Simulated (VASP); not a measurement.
## Cu3N: the relaxed cell at several levels

Which functional gives the lattice of Cu3N as experiment finds it, and is a dearer one worth its cost? The levels: PBE, LDA and PBE + D3(BJ). The start is a cell from a database of measured crystal structures.

Method: PBE, no spin polarisation; plane waves and PAW (Cu, N), in the first sound run; inputs show where later runs differ, in VASP 6.6.1.

Most raw output is cut from this account.

### Step 1. Set-up

Before any relaxation, the start is as follows. It takes space group Pm-3m (No. 221, cubic). The conventional cell has a = 3.814 Å, b = 3.814 Å, c = 3.814 Å, α = 90.00°, β = 90.00°, γ = 90.00°. Nearest to Cu lie 2 N at 1.91 Å. Nearest to N lie 6 Cu at 1.91 Å. Farther neighbours and most contacts between anions are not listed.

### Step 2. Relaxation with PBE

The start need not lie at this functional's minimum. ISIF = 3 frees volume, shape and positions, and EDIFFG sets the threshold on forces and stress at which the search stops. PBE, the usual starting point, adds the gradient of the density.

Contents of INCAR:

```
SYSTEM = Cu3N
PREC = Accurate
ENCUT = 560
EDIFF = 1E-06
NELM = 100
ISMEAR = -1
SIGMA = 0.05
LREAL = .FALSE.
ALGO = Normal
GGA = PE
NBANDS = 25
LASPH = .TRUE.
LORBIT = 11
LWAVE = .FALSE.
LCHARG = .FALSE.
KPAR = 2
IBRION = 2
NSW = 60
ISIF = 3
EDIFFG = -0.01
```

Contents of POSCAR:

```
Cu3N
1.0
    3.8140000000      0.0000000000      0.0000000000
    0.0000000000      3.8140000000      0.0000000000
    0.0000000000      0.0000000000      3.8140000000
Cu N
3 1
Direct
    0.5000000000      0.0000000000      0.0000000000
    0.0000000000      0.5000000000      0.0000000000
    0.0000000000      0.0000000000      0.5000000000
    0.0000000000      0.0000000000      0.0000000000
```

Contents of KPOINTS:

```
Automatic mesh
0
Gamma
6 6 6
0 0 0
```

The projector-augmented-wave data sets are Cu and N (PBE family, release 64).

Started as:

```sh
mpirun -np 2 vasp_std
```

Run time: 81 s. Hardware: 2 MPI ranks of AMD EPYC 7R13 (Zen 3), shared host; peak memory 0.3 GiB; 2.2 min of CPU time.

This run has no spin polarisation, although Cu can carry a moment. The gap is read on the k-mesh alone, so it is an upper bound where the band edges lie off the mesh. The run keeps the 48 symmetry operations of its start, so it cannot find a distortion of lower symmetry.

The steps of the relaxation:

| step | energy less that of the first step (eV) | largest force (eV/Å) | pressure (GPa) | volume (Å³) |
| --- | --- | --- | --- | --- |
| 1 | 0.0000 | 0.0000 | 2.10 | 55.48 |
| 2 | -0.0037 | 0.0000 | -1.07 | 56.95 |
| 3 | -0.0056 | 0.0000 | 0.08 | 56.38 |

| conventional cell, symmetrised | before | after | change |
| --- | --- | --- | --- |
| a (Å) | 3.814 | 3.835 | +0.5 % |
| b (Å) | 3.814 | 3.835 | +0.5 % |
| c (Å) | 3.814 | 3.835 | +0.5 % |
| volume (Å³/atom) | 13.87 | 14.10 | +1.6 % |

The relaxed structure:

```xyz
4
Lattice="3.8346 0.0000 0.0000 0.0000 3.8346 0.0000 0.0000 0.0000 3.8346" Properties=species:S:1:pos:R:3 pbc="T T T"
Cu    1.9173    0.0000    0.0000
Cu    0.0000    1.9173    0.0000
Cu    0.0000    0.0000    1.9173
N     0.0000    0.0000    0.0000
```

This step gave:

| Item | Value |
| --- | --- |
| electrons | 38 |
| bands | 25 |
| irreducible k-points | 20 |
| symmetry operations | 48 |
| free energy (TOTEN) | -18.38 eV |
| energy at zero smearing | -18.38 eV |
| Fermi energy | 4.878 eV |
| pressure | 0.07924 GPa |
| metallic | no |
| valence top at k | 0.5, 0.5, 0.5 |
| conduction bottom at k | 0.5, 0.5, 0 |
| least direct gap at k | 0.5, 0.5, 0.3333 |
| SCF cycles over all ionic steps | 32 |
| gap on the k-mesh | 0.2595 eV |
| least direct gap on the k-mesh | 0.8105 eV |

It ends with forces that vanish by symmetry and a pressure of 0.08 GPa. The volume lies +1.6 % from that of the database's start. The conventional cell has a = 3.835 Å.

### Step 3. Relaxation with LDA

This step: LDA, no spin polarisation; plane waves and PAW (Cu, N) (VASP 6.6.1).

LDA, the lowest rung, knows the local density alone.

Changes to INCAR since step 2:

```diff
@@ -9,3 +9,3 @@
 ALGO = Normal
-GGA = PE
+GGA = CA
 NBANDS = 25
```

POSCAR is that of step 2.

KPOINTS is that of step 2.

Started as:

```sh
mpirun -np 2 vasp_std
```

Wall time 86 s (2 MPI ranks); peak memory 0.27 GiB.

The k-mesh is coarse for a metal. The PAW data sets were made with PBE, though LDA sets exist; this is a small mismatch.

The steps of the relaxation:

| step | energy less that of the first step (eV) | largest force (eV/Å) | pressure (GPa) | volume (Å³) |
| --- | --- | --- | --- | --- |
| 1 | 0.0000 | 0.0000 | -8.16 | 55.48 |
| 2 | -0.0627 | 0.0000 | 5.83 | 50.00 |
| 3 | -0.0972 | 0.0000 | -0.01 | 51.92 |

| conventional cell, symmetrised | before | after | change |
| --- | --- | --- | --- |
| a (Å) | 3.814 | 3.731 | -2.2 % |
| b (Å) | 3.814 | 3.731 | -2.2 % |
| c (Å) | 3.814 | 3.731 | -2.2 % |
| volume (Å³/atom) | 13.87 | 12.98 | -6.4 % |

Final coordinates:

```xyz
4
Lattice="3.7307 0.0000 0.0000 0.0000 3.7307 0.0000 0.0000 0.0000 3.7307" Properties=species:S:1:pos:R:3 pbc="T T T"
Cu    1.8653    0.0000    0.0000
Cu    0.0000    1.8653    0.0000
Cu    0.0000    0.0000    1.8653
N     0.0000    0.0000    0.0000
```

Numbers from this step:

* free energy (TOTEN): -22.22 eV
* energy at zero smearing: -22.21 eV
* Fermi energy: 5.252 eV
* pressure: -0.005570 GPa
* metallic: yes
* SCF cycles over all ionic steps: 34

It ends at 12.98 Å³/atom, -6.4 % from the start, with -0.01 GPa left. The conventional cell has a = 3.731 Å.

### Step 4. Relaxation with PBE + D3(BJ)

This step: PBE with D3(BJ), no spin polarisation; plane waves and PAW (Cu, N) (VASP 6.6.1).

A dispersion term adds the long-range attraction that semilocal functionals lack. D3 with Becke-Johnson damping keeps a finite attraction at short range.

Changes to INCAR since step 3:

```diff
@@ -9,3 +9,4 @@
 ALGO = Normal
-GGA = CA
+GGA = PE
+IVDW = 12
 NBANDS = 25
```

POSCAR is that of step 3.

KPOINTS is that of step 3.

Started as:

```sh
mpirun -np 2 vasp_std
```

It took 81 s on 2 MPI ranks; peak memory 0.33 GiB; 2.2 min of CPU time.

The steps of the relaxation:

| step | energy less that of the first step (eV) | largest force (eV/Å) | pressure (GPa) | volume (Å³) |
| --- | --- | --- | --- | --- |
| 1 | 0.0000 | 0.0000 | -2.17 | 55.48 |
| 2 | -0.0065 | 0.0000 | 0.98 | 53.98 |
| 3 | -0.0078 | 0.0000 | 0.04 | 54.39 |

| conventional cell, symmetrised | before | after | change |
| --- | --- | --- | --- |
| a (Å) | 3.814 | 3.789 | -0.7 % |
| b (Å) | 3.814 | 3.789 | -0.7 % |
| c (Å) | 3.814 | 3.789 | -0.7 % |
| volume (Å³/atom) | 13.87 | 13.60 | -2.0 % |

Final coordinates:

```xyz
4
Lattice="3.7889 0.0000 0.0000 0.0000 3.7889 0.0000 0.0000 0.0000 3.7889" Properties=species:S:1:pos:R:3 pbc="T T T"
Cu    1.8945    0.0000    0.0000
Cu    0.0000    1.8945    0.0000
Cu    0.0000    0.0000    1.8945
N     0.0000    0.0000    0.0000
```

It ends at 13.60 Å³/atom, -2.0 % from the start, with 0.04 GPa left. The conventional cell has a = 3.789 Å. Against plain PBE, the dispersion term moves a by -1.2 %.

### Step 5. The cells as a table

This step: relaxed cells at several levels; plane waves and PAW (VASP 6.6.1).

No new run; the numbers come from the runs before.

Lengths are those of the conventional cell; cost is the wall time of each run, as given at its step, times its ranks, without the set-up around it. Results by level, by row:

| level | volume (Å³/atom) | change from the start (%) | a (Å) | cost (core minutes) |
| --- | --- | --- | --- | --- |
| PBE | 14.1 | 1.6 | 3.835 | 2.7 |
| LDA | 12.98 | -6.4 | 3.731 | 2.87 |
| PBE + D3(BJ) | 13.6 | -2 | 3.789 | 2.7 |

### Step 6. What came out

* volume, PBE: 14.10 Å³/atom
* volume, LDA: 12.98 Å³/atom
* volume, PBE + D3(BJ): 13.60 Å³/atom

In words: For Cu3N the levels give volumes between 12.98 Å³/atom (LDA) and 14.10 Å³/atom (PBE), a spread of 8.6 %, while the cost of the finished runs spans a factor of 1.1. Against the volume of the start, a cell from experiment, PBE comes nearest (+1.6 %) and LDA lies farthest (-6.4 %); thermal expansion is in that cell alone. Within 2 % of it: PBE and PBE + D3(BJ). The costs hold the number of ionic steps as well as the price of the functional. Adding D3(BJ) to PBE changes the volume by -3.5 % (a by -1.2 %). Within 0.02 Å all end in space group Pm-3m; the runs can't lower the symmetry of the start. Magnetism was not tested. Each is a single relaxation on the plane waves of the start cell, so larger changes of volume carry a basis-set error that was not tested here. Zero-point and thermal expansion are not included.

[Lines on the potential files, build, host, timing and source positions are cut from VASP's logs without a mark.]

[Logs are printed without paths, hosts, clocks, repeated set-up lines and the standing remarks that a program may print on its own settings, such as how far it seeks lower states.]

[Hosts, paths, dates, database ids (printed as entryN), source tags and the programs' standing remarks are cut or masked in the printed files.]

[A measured line is paired with the nearest computed mode of its activity, which favours agreement.]

[In band tables of VASP the shares of atoms and orbitals are scaled to a sum of 1 inside the atoms' spheres.]
